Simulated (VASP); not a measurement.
# CdPbS2 (R-3m) in VASP: further runs

Runs on CdPbS2. Level: PBEsol+D3(BJ). Tasks: single point.

Everything below comes from runs of VASP 6.6.1. Logs are shortened: lines on timing, memory, paths and dates and some standing lists are left out, and cuts for length are marked.

## (1) The cell of the first run

It takes space group R-3m (No. 166, trigonal). Conventional cell: a = 3.974 Å, b = 3.974 Å, c = 19.165 Å, α = 90.00°, β = 90.00°, γ = 120.00°. Within 3.6 Å of Cd (site symmetry -3m) lie 6 S at 2.70 Å. Within 4.0 Å of Pb (site symmetry -3m) lie 6 S at 2.90 Å and 6 Cd at 3.93 Å and 6 Pb at 3.97 Å. S (site symmetry 3m) has 3 Cd at 2.70 Å and 3 Pb at 2.90 Å and 3 S at 3.65 Å within 3.7 Å.

## (2) Single point, PBEsol+D3(BJ)

The input, INCAR:

```
SYSTEM = CdPbS2
PREC = Accurate ; ENCUT = 500
EDIFF = 1E-6 ; ISMEAR = 0
SIGMA = 0.01 ; LREAL = .FALSE.
LASPH = .TRUE. ; NELM = 120
ALGO = Normal ; ISIF = 2
LWAVE = .FALSE. ; LCHARG = .FALSE.
GGA = PS ; IVDW = 12
NBANDS = 27 ; GGA_COMPAT = .FALSE.
```

The input, KPOINTS:

```
Automatic mesh
0
G
  4 4 4
  0 0 0
```

The input, POSCAR:

```
CdPbS2
1.0
    1.9872025023      1.1473118996      6.3884930596
   -1.9872025023      1.1473118996      6.3884930596
    0.0000000000     -2.2946237992      6.3884930596
Cd Pb S
1 1 2
Direct
    0.0000000000      0.0000000000      0.0000000000
    0.5000000000      0.5000000000      0.5000000000
    0.7407244115      0.7407244115      0.7407244115
    0.2592755885      0.2592755885      0.2592755885
```

Potentials or basis: VASP PAW PBE potentials, release 64 (Cd, Pb_d, S).

The run is started by

```console
cat potpaw_PBE.64/Cd/POTCAR potpaw_PBE.64/Pb_d/POTCAR potpaw_PBE.64/S/POTCAR > POTCAR
mpirun -np 1 vasp_std > vasp.out
```

OUTCAR:

```text
SYSTEM = CdPbS2
   PREC = Accurate
   ENCUT = 500
   EDIFF = 1E-6
   ISMEAR = 0
   LREAL = .FALSE.
   LASPH = .TRUE.
   NELM = 120
   ISIF = 2
   GGA = PS
   IVDW = 12
 IVDW          = 12

 ion  position               nearest neighbor table
   1  0.000  0.000  0.000-   3 2.70   4 2.70   3 2.70   3 2.70   4 2.70   4 2.70   2 3.93   2 3.93
                             2 3.93   2 3.93   2 3.93   2 3.93
   2  0.500  0.500  0.500-   4 2.90   3 2.90   4 2.90   4 2.90   3 2.90   3 2.90   1 3.93   1 3.93
                             1 3.93   1 3.93   1 3.93   1 3.93
   3  0.741  0.741  0.741-   1 2.70   1 2.70   1 2.70   2 2.90   2 2.90   2 2.90
   4  0.259  0.259  0.259-   1 2.70   1 2.70   1 2.70   2 2.90   2 2.90   2 2.90

  LATTYP: Found a trigonal (rhomboedric) cell.
 ALAT       =     6.7880882399
 COS(alpha) =     0.8285966570

  Lattice vectors:

 A1 = (   1.9872025023,   1.1473118996,   6.3884930596)
 A2 = (  -1.9872025023,   1.1473118996,   6.3884930596)
 A3 = (   0.0000000000,  -2.2946237992,   6.3884930596)

Analysis of symmetry for initial positions (statically):
=====================================================================
 Subroutine PRICEL returns:
 Original cell was already a primitive cell.

 Routine SETGRP: Setting up the symmetry group for a
 trigonal (rhombohedral) supercell.

 Subroutine GETGRP returns: Found 12 space group operations
 (whereof 12 operations were pure point group operations)
 out of a pool of 12 trial point group operations.

The static configuration has the point symmetry D_3d.

Analysis of symmetry for dynamics (positions and initial velocities):
=====================================================================
 Subroutine PRICEL returns:
 Original cell was already a primitive cell.

 Routine SETGRP: Setting up the symmetry group for a
 trigonal (rhombohedral) supercell.

 Subroutine GETGRP returns: Found 12 space group operations
 (whereof 12 operations were pure point group operations)
 out of a pool of 12 trial point group operations.

The dynamic configuration has the point symmetry D_3d.

 Subroutine INISYM returns: Found 12 space group operations
 (whereof 12 operations are pure point group operations),
 and found     1 'primitive' translations

----------------------------------------------------------------------------------------

                                     Primitive cell

  volume of cell :      87.3923

  direct lattice vectors                    reciprocal lattice vectors
     1.987202502  1.147311900  6.388493060     0.251609989  0.145267095  0.052177146
    -1.987202502  1.147311900  6.388493060    -0.251609989  0.145267095  0.052177146
     0.000000000 -2.294623799  6.388493060     0.000000000 -0.290534190  0.052177146

  length of vectors
     6.788088240  6.788088240  6.788088240     0.295182266  0.295182266  0.295182266

  position of ions in fractional coordinates (direct lattice)
     0.000000000  0.000000000  0.000000000
     0.500000000  0.500000000  0.500000000
     0.740724411  0.740724411  0.740724411
     0.259275589  0.259275589  0.259275589

  ion indices of the primitive-cell ions
   primitive index   ion index
                 1           1
                 2           2
                 3           3
                 4           4

----------------------------------------------------------------------------------------

 KPOINTS: Automatic mesh

Automatic generation of k-mesh.
 Grid dimensions read from file:
 generate k-points for:    4    4    4

 Generating k-lattice:

  Cartesian coordinates                     Fractional coordinates (reciprocal lattice)
     0.062902497  0.036316774  0.013044286     0.250000000 -0.000000000  0.000000000
    -0.062902497  0.036316774  0.013044286    -0.000000000  0.250000000  0.000000000
     0.000000000 -0.072633547  0.013044286     0.000000000  0.000000000  0.250000000

  Length of vectors
     0.073795566  0.073795566  0.073795566

  Shift w.r.t. Gamma in fractional coordinates (k-lattice)
     0.000000000  0.000000000  0.000000000

 Subroutine IBZKPT returns following result:
 ===========================================

 Found     13 irreducible k-points:

 Following reciprocal coordinates:
            Coordinates               Weight
  0.000000  0.000000  0.000000      1.000000
  0.250000 -0.000000  0.000000      6.000000
  0.500000 -0.000000  0.000000      3.000000
  0.250000  0.250000  0.000000      6.000000
  0.500000  0.250000  0.000000     12.000000
 -0.250000  0.250000  0.000000      6.000000
  0.500000  0.500000  0.000000      3.000000
  0.250000  0.250000  0.250000      2.000000
  0.500000  0.250000  0.250000      6.000000
 -0.250000  0.250000  0.250000      6.000000
  0.500000  0.500000  0.250000      6.000000
 -0.250000  0.500000  0.250000      6.000000
  0.500000  0.500000  0.500000      1.000000
   k-points           NKPTS =     13   k-points in BZ     NKDIM =     13   number of bands    NBANDS=     27
   number of dos      NEDOS =    301   number of ions     NIONS =      4
   total plane-waves  NPLWV = 125000
   dimension x,y,z NGX =    50 NGY =   50 NGZ =   50
   dimension x,y,z NGXF=   100 NGYF=  100 NGZF=  100
   ions per type =               1   1   2
   NGX,Y,Z   is equivalent  to a cutoff of  12.25, 12.25, 12.25 a.u.
   NGXF,Y,Z  is equivalent  to a cutoff of  24.49, 24.49, 24.49 a.u.
 SYSTEM =  CdPbS2
   PREC   = accura    normal or accurate (medium, high low for compatibility)
   ISTART =      0    job   : 0-new  1-cont  2-samecut
   ICHARG =      2    charge: 1-file 2-atom 10-const
   ISPIN  =      1    spin polarized calculation?
   LNONCOLLINEAR =      F non collinear calculations
   LSORBIT =      F    spin-orbit coupling
   LASPH  =      T    aspherical Exc in radial PAW
   ENCUT  =  500.0 eV  36.75 Ry    6.06 a.u.  12.38 12.38 12.38*2*pi/ulx,y,z
   NELM   =    120;   NELMIN=  2; NELMDL= -5     # of ELM steps
   EDIFF  = 0.1E-05   stopping-criterion for ELM
   LREAL  =      F    real-space projection
   EDIFFG = 0.1E-04   stopping-criterion for IOM
   NSW    =      0    number of steps for IOM
   IBRION =     -1    ionic relax: 0-MD 1-quasi-New 2-CG
   NFREE  =      0    steps in history (QN), initial steepest desc. (CG)
   ISIF   =      2    stress and relaxation
   ISYM   =      2    0-nonsym 1-usesym 2-fastsym
   POTIM  = 0.5000    time-step for ionic-motion
   TEBEG  =    0.0;   TEEND  =   0.0 temperature during run
   PSTRESS=    0.0 pullay stress
   NELECT =      38.0000    total number of electrons
   NUPDOWN=      -1.0000    fix difference up-down
   EMIN   =  10.00;   EMAX   =-10.00  energy-range for DOS
   EFERMI =   0.00;   METHOD = LEGACY
   ISMEAR =     0;   SIGMA  =   0.01  broadening in eV -4-tet -1-fermi 0-gaus
   EFERMI_NEDOS =   21; number of points for ismear=-14 and -15
   IALGO  =     38    algorithm
   IMIX   =      4    mixing-type and parameters
     AMIX     =   0.40;   BMIX     =  1.00
     AMIX_MAG =   1.60;   BMIX_MAG =  1.00
  volume/ion in A,a.u.               =      21.85       147.44
  Fermi-wavevector in a.u.,A,eV,Ry     =   1.240257  2.343745 20.928982  1.538237
  Thomas-Fermi vector in A             =   2.374705
   LORBIT       =      0    0 simple, 1 ext, 2 COOP (PROOUT), +10 PAW based schemes
   GGA     = PS    functional components
   LHFCALC =     F    Hartree Fock is set to
   AEXX    =    0.0000 exact exchange contribution
   IVDW    =    12    specifies the selected vdW correction
   LEPSILON=     F    determine dielectric tensor
   LRPA    =     F    only Hartree local field effects (RPA)
 non-spin polarized calculation
 Gauss-broadening in eV      SIGMA  =   0.01
  energy-cutoff  :      500.00
  volume of cell :       87.39
 maximum number of plane-waves:      2238
 NGX is ok and might be reduce to    50
   NGX = 25   NGY = 25   NGZ = 25

 number of electron      37.9999998 magnetization

 Free energy of the ion-electron system (eV)
  ---------------------------------------------------
  ext. energy  EPLUGINS =         0.00000000
  ---------------------------------------------------
  free energy    TOTEN  =       -16.00949038 eV

  energy without entropy =      -16.00949038  energy(sigma->0) =      -16.00949038

 E-fermi :   5.4687     XC(G=0): -10.5183

 val. band max:        5.3513541112   @ k =   0.5000   0.5000   0.5000
 cond. band min:       6.0445747686   @ k =   0.5000  -0.0000   0.0000
 fundamental gap:      0.6932206575
 Fermi energy:         5.4687303652

 k-point     1 :       0.0000    0.0000    0.0000
  band No.  band energies     occupation
      1     -11.4017      2.00000
      2     -11.4017      2.00000
      3     -11.3878      2.00000
      4     -11.3462      2.00000
      5     -11.3462      2.00000
      6      -8.5998      2.00000
[... 19 lines left out ...]
     26      12.8350      0.00000
     27      13.0271      0.00000

 k-point     2 :       0.2500   -0.0000    0.0000
  band No.  band energies     occupation
      1     -11.4516      2.00000
      2     -11.3813      2.00000
      3     -11.3696      2.00000
      4     -11.3543      2.00000
      5     -11.3414      2.00000
      6      -8.0785      2.00000
[... 19 lines left out ...]
     26      12.1409      0.00000
     27      12.7007      0.00000

 k-point     3 :       0.5000   -0.0000    0.0000
  band No.  band energies     occupation
      1     -11.5117      2.00000
      2     -11.4000      2.00000
      3     -11.3688      2.00000
      4     -11.3247      2.00000
      5     -11.3045      2.00000
      6      -7.3008      2.00000
[... 264 lines left out ...]
      1     -11.4728      2.00000
      2     -11.4021      2.00000
      3     -11.3714      2.00000
      4     -11.3499      2.00000
      5     -11.3174      2.00000
      6      -7.2237      2.00000
[... 19 lines left out ...]
     26      12.1425      0.00000
     27      13.3702      0.00000

 k-point    13 :       0.5000    0.5000    0.5000
  band No.  band energies     occupation
      1     -11.4016      2.00000
      2     -11.4016      2.00000
      3     -11.3863      2.00000
      4     -11.3460      2.00000
      5     -11.3460      2.00000
      6      -8.0477      2.00000
[... 19 lines left out ...]
     26      11.1104      0.00000
     27      13.0895      0.00000

------------------------ aborting loop because EDIFF is reached ----------------------------------------

 Edisp (eV)   -1.39771

 E8    (eV) :    -0.9148

  FORCE on cell =-STRESS in cart. coord.  units (eV):
  Direction    XX          YY          ZZ          XY          YZ          ZX
  --------------------------------------------------------------------------------------
  -------------------------------------------------------------------------------------
  Total      -0.05425    -0.05425    -0.08264     0.00000    -0.00000     0.00000
  in kB      -0.99463    -0.99463    -1.51500     0.00000    -0.00000     0.00000
  external pressure =       -1.17 kB  Pullay stress =        0.00 kB

 VOLUME and BASIS-vectors are now :
 -----------------------------------------------------------------------------
  energy-cutoff  :      500.00
  volume of cell :       87.39
      direct lattice vectors                 reciprocal lattice vectors
     1.987202502  1.147311900  6.388493060     0.251609989  0.145267095  0.052177146
    -1.987202502  1.147311900  6.388493060    -0.251609989  0.145267095  0.052177146
     0.000000000 -2.294623799  6.388493060     0.000000000 -0.290534190  0.052177146

 POSITION                                       TOTAL-FORCE (eV/Angst)
 -----------------------------------------------------------------------------------
      0.00000      0.00000      0.00000         0.000000      0.000000      0.000000
      0.00000      0.00000      9.58274        -0.000000      0.000000     -0.000000
      0.00000      0.00000     14.19634         0.000000     -0.000000      0.026775
      0.00000      0.00000      4.96914         0.000000      0.000000     -0.026775
 -----------------------------------------------------------------------------------
    total drift:                                0.000000      0.000000     -0.000000

  FREE ENERGIE OF THE ION-ELECTRON SYSTEM (eV)
  ---------------------------------------------------
  free  energy   TOTEN  =       -17.4072042365 eV

  energy  without entropy=      -17.4072042365  energy(sigma->0) =      -17.40720424
```

It took 2.6 min on 1 thread of Intel Xeon 8259CL, shared host; peak memory 0.37 GiB.

Results:

| Quantity | Value |
| --- | --- |
| Free energy | -17.4072 eV |
| Pressure | -0.1 GPa |
| Largest force | 0.027 eV/Å |
| Band gap on the k mesh | 0.69 eV (least direct gap 1.02 eV) |
| Dispersion energy per atom | -0.349 eV |

Forces on the atoms (eV/Å):
```
Cd   0.000  0.000  0.000
Pb   0.000  0.000  0.000
S    0.000  0.000  0.027
S    0.000  0.000 -0.027
```

Caveat: the k points lie up to 0.46 Å⁻¹ apart; three body term missing; the PAW data sets were made with another functional, which shifts forces and pressure a little; spin-orbit coupling is left out, which moves the levels of the heavy elements. A k mesh can miss the band edges.

## (3) Single point, PBEsol+D3(BJ)

This run uses another cell than the first one, of 23.85 Å³/atom.

The input, INCAR:

```
SYSTEM = CdPbS2
  ALGO = Normal
  EDIFF = 1E-6
  ENCUT = 500
  GGA = PS
  GGA_COMPAT = .False.
  ISIF = 2
  ISMEAR = 0
  IVDW = 12
  LASPH = .True.
  LCHARG = .True.
  LELF = .True.
  LREAL = .False.
  LVHAR = .True.
  LWAVE = .False.
  NBANDS = 27
  NELM = 120
  PREC = Accurate
  SIGMA = 0.01
```

The input, KPOINTS:

```
k-points
0
Gamma
  4 4 4
  0 0 0
```

The input, POSCAR:

```
CdPbS2
1.0
    2.0392870000      1.1773830000      6.6225890000
   -2.0392870000      1.1773830000      6.6225890000
    0.0000000000     -2.3547660000      6.6225890000
Cd Pb S
1 1 2
Direct
    0.0000000000      0.0000000000      0.0000000000
    0.5000000000      0.5000000000      0.5000000000
    0.7412780000      0.7412780000      0.7412780000
    0.2587220000      0.2587220000      0.2587220000
```

Potentials or basis: VASP PAW PBE potentials, release 64 (Cd, Pb_d, S).

The run is started by

```console
cat potpaw_PBE.64/Cd/POTCAR potpaw_PBE.64/Pb_d/POTCAR potpaw_PBE.64/S/POTCAR > POTCAR
mpirun -np 1 vasp_std > vasp.out
```

Wall time 3.3 min (1 thread of Intel Xeon 8259CL, shared host); peak memory 0.38 GiB.

Results (log left out):

```yaml
Free_energy: -17.2544 eV
Pressure: -5.6 GPa
Largest_force: 0.051 eV/Å
Band_gap_on_the_k_mesh: 0.87 eV (least direct gap 1.01 eV)
Dispersion_energy_per_atom: -0.319 eV
```

Forces on the atoms (eV/Å):
```
Cd   0.000  0.000  0.000
Pb   0.000  0.000  0.000
S    0.000  0.000 -0.051
S    0.000  0.000  0.051
```

Stress tensor (GPa, compression positive):
```
-5.53  0.00  0.00
 0.00 -5.53  0.00
 0.00  0.00 -5.80
```

Levels at points of the mesh, in eV from the valence-band top:
```tsv
k point	band 16	band 17	band 18	band 19	band 20	band 21	band 22	band 23
(0.00, 0.00, 0.00)	-1.50	-1.50	-0.98	-0.98	1.68	3.24	3.24	3.36
(0.50, 0.00, 0.00)	-2.95	-2.20	-1.92	-1.25	0.87	3.27	4.17	4.61
(0.50, 0.50, 0.00)	-2.84	-2.83	-0.99	-0.94	1.33	3.09	3.26	3.56
(0.50, 0.50, 0.50)	-1.32	-1.22	-1.22	0.00	1.01	3.90	3.90	4.10
```

Caveat: the k points lie up to 0.45 Å⁻¹ apart; three body term missing; the PAW data sets were made with another functional, which shifts forces and pressure a little; spin-orbit coupling is left out, which moves the levels of the heavy elements. A k mesh can miss the band edges.
